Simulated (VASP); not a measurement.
# CuPd (Cmmm) in VASP: single point with r2SCAN

Aim: the single point of CuPd with r2SCAN.

Program: VASP 6.6.1. These are calculated values, not measurements. Logs are shortened: lines on timing, memory, paths and dates and some standing lists are left out, and cuts for length are marked.

### 1 The cell of the first run

It takes space group Cmmm (No. 65, orthorhombic). Conventional cell: a = 3.035 Å, b = 4.394 Å, c = 4.188 Å, α = 90.00°, β = 90.00°, γ = 90.00°. Cu (site symmetry mmm) has 8 Pd at 2.59 to 3.04 Å and 6 Cu at 2.67 to 3.03 Å within 3.4 Å. Within 3.4 Å of Pd (site symmetry mmm) lie 8 Cu at 2.59 to 3.04 Å and 6 Pd at 2.67 to 3.03 Å.

### 2 Single point, r2SCAN

Input file POSCAR:

```
CuPd
1.0
    1.5173270000     -2.1969700000      0.0000000000
    1.5173270000      2.1969700000      0.0000000000
    0.0000000000      0.0000000000      4.1879990000
Cu Pd
1 1
Direct
    0.0000000000      0.0000000000      0.0000000000
    0.5000000000      0.5000000000      0.5000000000
```

Input file INCAR.step1:

```
ALGO     = Normal         # electronic algorithm
EDIFF    = 1E-4           # SCF threshold, eV
ENCUT    = 520            # plane-wave cutoff, eV
GGA      = PE             # functional
ISMEAR   = 0              # smearing method
LASPH    = T              # aspherical terms in the spheres
LCHARG   = F              # write CHGCAR
LREAL    = F              # projectors in reciprocal space
LWAVE    = T              # write WAVECAR
NBANDS   = 18             # bands
NELM     = 100            # most SCF steps
PREC     = Accurate       # precision mode
SIGMA    = 0.15           # smearing width, eV
```

Input file INCAR.step2:

```
ALGO     = Normal         # electronic algorithm
EDIFF    = 1E-6           # SCF threshold, eV
ENCUT    = 520            # plane-wave cutoff, eV
ISIF     = 2              # what is computed and relaxed
ISMEAR   = 0              # smearing method
ISTART   = 1            
LASPH    = T              # aspherical terms in the spheres
LCHARG   = F              # write CHGCAR
LMIXTAU  = T            
LREAL    = F              # projectors in reciprocal space
LWAVE    = F              # write WAVECAR
METAGGA  = R2SCAN         # meta-GGA
NBANDS   = 18             # bands
NELM     = 100            # most SCF steps
PREC     = Accurate       # precision mode
SIGMA    = 0.15           # smearing width, eV
```

Input file KPOINTS:

```
k-points
0
Gamma
  18 18 12
```

Potentials or basis: VASP PAW PBE potentials, release 64 (Cu, Pd).

The run is started by

```
$ cat potpaw_PBE.64/Cu/POTCAR potpaw_PBE.64/Pd/POTCAR > POTCAR
$ cp INCAR.step1 INCAR
$ mpirun -np 1 vasp_std > vasp.out
$ cp INCAR.step2 INCAR
$ mpirun -np 1 vasp_std > vasp.out
```

OUTCAR:

```text
EDIFF = 1E-6
   ENCUT = 520
   ISIF = 2
   ISMEAR = 0
   ISTART = 1
   LASPH = T
   LREAL = F
   METAGGA = R2SCAN
   NELM = 100
   PREC = Accurate

 ion  position               nearest neighbor table
   1  0.000  0.000  0.000-   2 2.59   2 2.59   2 2.59   2 2.59   2 3.04   2 3.04   2 3.04   2 3.04

   2  0.500  0.500  0.500-   1 2.59   1 2.59   1 2.59   1 2.59   1 3.04   1 3.04   1 3.04   1 3.04

  LATTYP: Found a base centered orthorhombic cell.
 ALAT       =     3.0346540000
 B/A-ratio  =     1.4479212457
 C/A-ratio  =     1.3800581549

  Lattice vectors:

 A1 = (   1.5173270000,  -2.1969700000,   0.0000000000)
 A2 = (   1.5173270000,   2.1969700000,   0.0000000000)
 A3 = (   0.0000000000,   0.0000000000,   4.1879990000)

Analysis of symmetry for initial positions (statically):
=====================================================================
 Subroutine PRICEL returns:
 Original cell was already a primitive cell.

 Routine SETGRP: Setting up the symmetry group for a
 base centered orthorhombic supercell.

 Subroutine GETGRP returns: Found  8 space group operations
 (whereof  8 operations were pure point group operations)
 out of a pool of  8 trial point group operations.

The static configuration has the point symmetry D_2h.

Analysis of symmetry for dynamics (positions and initial velocities):
=====================================================================
 Subroutine PRICEL returns:
 Original cell was already a primitive cell.

 Routine SETGRP: Setting up the symmetry group for a
 base centered orthorhombic supercell.

 Subroutine GETGRP returns: Found  8 space group operations
 (whereof  8 operations were pure point group operations)
 out of a pool of  8 trial point group operations.

The dynamic configuration has the point symmetry D_2h.

 Subroutine INISYM returns: Found  8 space group operations
 (whereof  8 operations are pure point group operations),
 and found     1 'primitive' translations

----------------------------------------------------------------------------------------

                                     Primitive cell

  volume of cell :      27.9216

  direct lattice vectors                    reciprocal lattice vectors
     1.517327000 -2.196970000  0.000000000     0.329526859 -0.227586176  0.000000000
     1.517327000  2.196970000  0.000000000     0.329526859  0.227586176  0.000000000
     0.000000000  0.000000000  4.187999000     0.000000000  0.000000000  0.238777516

  length of vectors
     2.670010937  2.670010937  4.187999000     0.400478986  0.400478986  0.238777516

  position of ions in fractional coordinates (direct lattice)
     0.000000000  0.000000000  0.000000000
     0.500000000  0.500000000  0.500000000

  ion indices of the primitive-cell ions
   primitive index   ion index
                 1           1
                 2           2

----------------------------------------------------------------------------------------

 KPOINTS: k-points

Automatic generation of k-mesh.
 Grid dimensions read from file:
 generate k-points for:   18   18   12

 Generating k-lattice:

  Cartesian coordinates                     Fractional coordinates (reciprocal lattice)
     0.018307048 -0.012643676  0.000000000     0.055555556  0.000000000  0.000000000
     0.018307048  0.012643676  0.000000000     0.000000000  0.055555556  0.000000000
     0.000000000  0.000000000  0.019898126     0.000000000  0.000000000  0.083333333

  Length of vectors
     0.022248833  0.022248833  0.019898126

  Shift w.r.t. Gamma in fractional coordinates (k-lattice)
     0.000000000  0.000000000  0.000000000

 Subroutine IBZKPT returns following result:
 ===========================================

 Found    637 irreducible k-points:

 Following reciprocal coordinates:
            Coordinates               Weight
  0.000000  0.000000  0.000000      1.000000
  0.055556 -0.000000  0.000000      4.000000
  0.111111 -0.000000  0.000000      4.000000
  0.166667  0.000000  0.000000      4.000000
  0.222222  0.000000  0.000000      4.000000
  0.277778  0.000000  0.000000      4.000000
[... 16 lines left out ...]
 -0.277778  0.055556  0.000000      4.000000
 -0.222222  0.055556  0.000000      4.000000
 [... further k-points ...]
   k-points           NKPTS =    637   k-points in BZ     NKDIM =    637   number of bands    NBANDS=     18
   number of dos      NEDOS =    301   number of ions     NIONS =      2
   total plane-waves  NPLWV =  12800
   dimension x,y,z NGX =    20 NGY =   20 NGZ =   32
   dimension x,y,z NGXF=    40 NGYF=   40 NGZF=   64
   ions per type =               1   1
   NGX,Y,Z   is equivalent  to a cutoff of  12.45, 12.45, 12.70 a.u.
   NGXF,Y,Z  is equivalent  to a cutoff of  24.91, 24.91, 25.41 a.u.
 SYSTEM =  unknown system
   PREC   = accura    normal or accurate (medium, high low for compatibility)
   ISTART =      1    job   : 0-new  1-cont  2-samecut
   ICHARG =      0    charge: 1-file 2-atom 10-const
   ISPIN  =      1    spin polarized calculation?
   LNONCOLLINEAR =      F non collinear calculations
   LSORBIT =      F    spin-orbit coupling
   LASPH  =      T    aspherical Exc in radial PAW
   ENCUT  =  520.0 eV  38.22 Ry    6.18 a.u.   4.96  4.96  7.79*2*pi/ulx,y,z
   NELM   =    100;   NELMIN=  2; NELMDL=  0     # of ELM steps
   EDIFF  = 0.1E-05   stopping-criterion for ELM
   LREAL  =      F    real-space projection
   EDIFFG = 0.1E-04   stopping-criterion for IOM
   NSW    =      0    number of steps for IOM
   IBRION =     -1    ionic relax: 0-MD 1-quasi-New 2-CG
   NFREE  =      0    steps in history (QN), initial steepest desc. (CG)
   ISIF   =      2    stress and relaxation
   ISYM   =      2    0-nonsym 1-usesym 2-fastsym
   POTIM  = 0.5000    time-step for ionic-motion
   TEBEG  =    0.0;   TEEND  =   0.0 temperature during run
   PSTRESS=    0.0 pullay stress
   NELECT =      21.0000    total number of electrons
   NUPDOWN=      -1.0000    fix difference up-down
   EMIN   =  10.00;   EMAX   =-10.00  energy-range for DOS
   EFERMI =   0.00;   METHOD = LEGACY
   ISMEAR =     0;   SIGMA  =   0.15  broadening in eV -4-tet -1-fermi 0-gaus
   EFERMI_NEDOS =   21; number of points for ismear=-14 and -15
   IALGO  =     38    algorithm
   IMIX   =      4    mixing-type and parameters
     AMIX     =   0.40;   BMIX     =  1.00
     AMIX_MAG =   1.60;   BMIX_MAG =  1.00
  volume/ion in A,a.u.               =      13.96        94.21
  Fermi-wavevector in a.u.,A,eV,Ry     =   1.488794  2.813413 30.157420  2.216508
  Thomas-Fermi vector in A             =   2.601784
   LORBIT       =      0    0 simple, 1 ext, 2 COOP (PROOUT), +10 PAW based schemes
   METAGGA = R2SCAN    functional components
   LHFCALC =     F    Hartree Fock is set to
   AEXX    =    0.0000 exact exchange contribution
   IVDW    =     0    specifies the selected vdW correction
   LEPSILON=     F    determine dielectric tensor
   LRPA    =     F    only Hartree local field effects (RPA)
 non-spin polarized calculation
 Gauss-broadening in eV      SIGMA  =   0.15
  energy-cutoff  :      520.00
  volume of cell :       27.92
 maximum number of plane-waves:       770
   NGX =  9   NGY =  9   NGZ = 15

 number of electron      21.0000012 magnetization

 Free energy of the ion-electron system (eV)
  ---------------------------------------------------
  ext. energy  EPLUGINS =         0.00000000
  ---------------------------------------------------
  free energy    TOTEN  =       -33.83149409 eV

  energy without entropy =      -33.82140847  energy(sigma->0) =      -33.82645128

 E-fermi :   7.8323     XC(G=0): -13.5650

 val. band max:        7.8316000535   @ k =  -0.3889   0.0556   0.4167
 cond. band min:       7.8396383757   @ k =  -0.3889   0.3889   0.1667
 fundamental gap:      0.0080383223
 Fermi energy:         7.8322543322

 k-point     1 :       0.0000    0.0000    0.0000
  band No.  band energies     occupation
      1       0.0001      2.00000
      2       2.9172      2.00000
      3       4.0440      2.00000
      4       5.0225      2.00000
      5       5.2032      2.00000
      6       5.4454      2.00000
[... 10 lines left out ...]
     17      29.8845      0.00000
     18      30.2894      0.00000

 k-point     2 :       0.0556   -0.0000    0.0000
  band No.  band energies     occupation
      1       0.0866      2.00000
      2       2.9768      2.00000
      3       4.0609      2.00000
      4       5.0145      2.00000
      5       5.2128      2.00000
      6       5.4564      2.00000
[... 10 lines left out ...]
     17      29.9952      0.00000
     18      30.5488      0.00000

 k-point     3 :       0.1111   -0.0000    0.0000
  band No.  band energies     occupation
      1       0.3417      2.00000
      2       3.1435      2.00000
      3       4.1061      2.00000
      4       4.9855      2.00000
      5       5.2187      2.00000
      6       5.5192      2.00000
[... 10 lines left out ...]
     17      29.0961      0.00000
     18      30.7387      0.00000

 k-point     4 :       0.1667    0.0000    0.0000
  band No.  band energies     occupation
      1       0.7519      2.00000
      2       3.3731      2.00000
      3       4.1744      2.00000
      4       4.9164      2.00000
      5       5.1918      2.00000
      6       5.6805      2.00000
[... 10 lines left out ...]
     17      28.1961      0.00000
     18      30.4731      0.00000

 k-point     5 :       0.2222    0.0000    0.0000
  band No.  band energies     occupation
      1       1.2926      2.00000
      2       3.5714      2.00000
      3       4.2987      2.00000
      4       4.7682      2.00000
      5       5.1433      2.00000
      6       5.5248      2.00000
[... 10 lines left out ...]
     17      27.1556      0.00000
     18      29.4994      0.00000

 k-point     6 :       0.2778    0.0000    0.0000
  band No.  band energies     occupation
      1       1.9204      2.00000
      2       3.6499      2.00000
      3       4.5183      2.00000
      4       4.5272      2.00000
      5       5.0930      2.00000
      6       5.3145      2.00000
[... 307 lines left out ...]
 k-point    21 :      -0.3889    0.0556    0.0000
  band No.  band energies     occupation
      1       2.9870      2.00000
      2       3.7953      2.00000
      3       4.0567      2.00000
      4       4.6997      2.00000
      5       5.0170      2.00000
      6       5.0309      2.00000
[... 10 lines left out ...]
     17      24.2348      0.00000
     18      26.6056      0.00000

 k-point    22 :      -0.3333    0.0556    0.0000
  band No.  band energies     occupation
      1       2.4115      2.00000
      2       3.7667      2.00000
      3       4.2710      2.00000
      4       4.5578      2.00000
      5       5.0019      2.00000
      6       5.0936      2.00000
[... 10 lines left out ...]
     17      25.3973      0.00000
     18      26.6722      0.00000

 k-point    23 :      -0.2778    0.0556    0.0000
  band No.  band energies     occupation
      1       1.7559      2.00000
      2       3.7428      2.00000
      3       4.3869      2.00000
      4       4.5260      2.00000
      5       5.0581      2.00000
      6       5.2040      2.00000
[... 10 lines left out ...]
     17      26.5262      0.00000
     18      27.3410      0.00000

 k-point    24 :      -0.2222    0.0556    0.0000
  band No.  band energies     occupation
      1       1.1526      2.00000
      2       3.5702      2.00000
      3       4.3321      2.00000
      4       4.7518      2.00000
      5       5.1095      2.00000
      6       5.4014      2.00000
[... 10 lines left out ...]
     17      26.9203      0.00000
     18      29.0976      0.00000

 [... further k-points ...]

------------------------ aborting loop because EDIFF is reached ----------------------------------------

  FORCE on cell =-STRESS in cart. coord.  units (eV):
  Direction    XX          YY          ZZ          XY          YZ          ZX
  --------------------------------------------------------------------------------------
  -------------------------------------------------------------------------------------
  Total       -0.8290301     -0.9077874     -0.7999933      0.0000000      0.0000000      0.0000000
  in kB      -47.5708612    -52.0900606    -45.9046920      0.0000000      0.0000000      0.0000000
  external PRESSURE =     -48.5218713 kB  Pullay stress =       0.0000000 kB

 VOLUME and BASIS-vectors are now :
 -----------------------------------------------------------------------------
  energy-cutoff  :      520.00
  volume of cell :       27.92
      direct lattice vectors                 reciprocal lattice vectors
     1.517327000 -2.196970000  0.000000000     0.329526859 -0.227586176  0.000000000
     1.517327000  2.196970000  0.000000000     0.329526859  0.227586176  0.000000000
     0.000000000  0.000000000  4.187999000     0.000000000  0.000000000  0.238777516

 POSITION                                       TOTAL-FORCE (eV/Angst)
 -----------------------------------------------------------------------------------
      0.00000      0.00000      0.00000        -0.000000     -0.000000      0.000000
      1.51733      0.00000      2.09400         0.000000      0.000000      0.000000
 -----------------------------------------------------------------------------------
    total drift:                                0.000000      0.000000      0.000000

  FREE ENERGIE OF THE ION-ELECTRON SYSTEM (eV)
  ---------------------------------------------------
  free  energy   TOTEN  =       -33.8314940946 eV

  energy  without entropy=      -33.8214084654  energy(sigma->0) =      -33.82645128
```

Run time: 6.4 min. Hardware: 1 thread of Intel Xeon 6975P-C (Granite Rapids), shared host; peak memory 0.42 GiB.

What came out:

| Quantity | Value |
| --- | --- |
| Free energy | -33.8315 eV |
| Pressure | -4.9 GPa |
| Band gap on the k mesh | zero (an odd number of electrons rules out a gap without spin polarisation) |

Stress tensor (GPa, compression positive):
```
-4.76  0.00  0.00
 0.00 -5.21  0.00
 0.00  0.00 -4.59
```

Caveat: the cell stands under tension; the PAW data sets were made with another functional, which shifts forces and pressure a little.
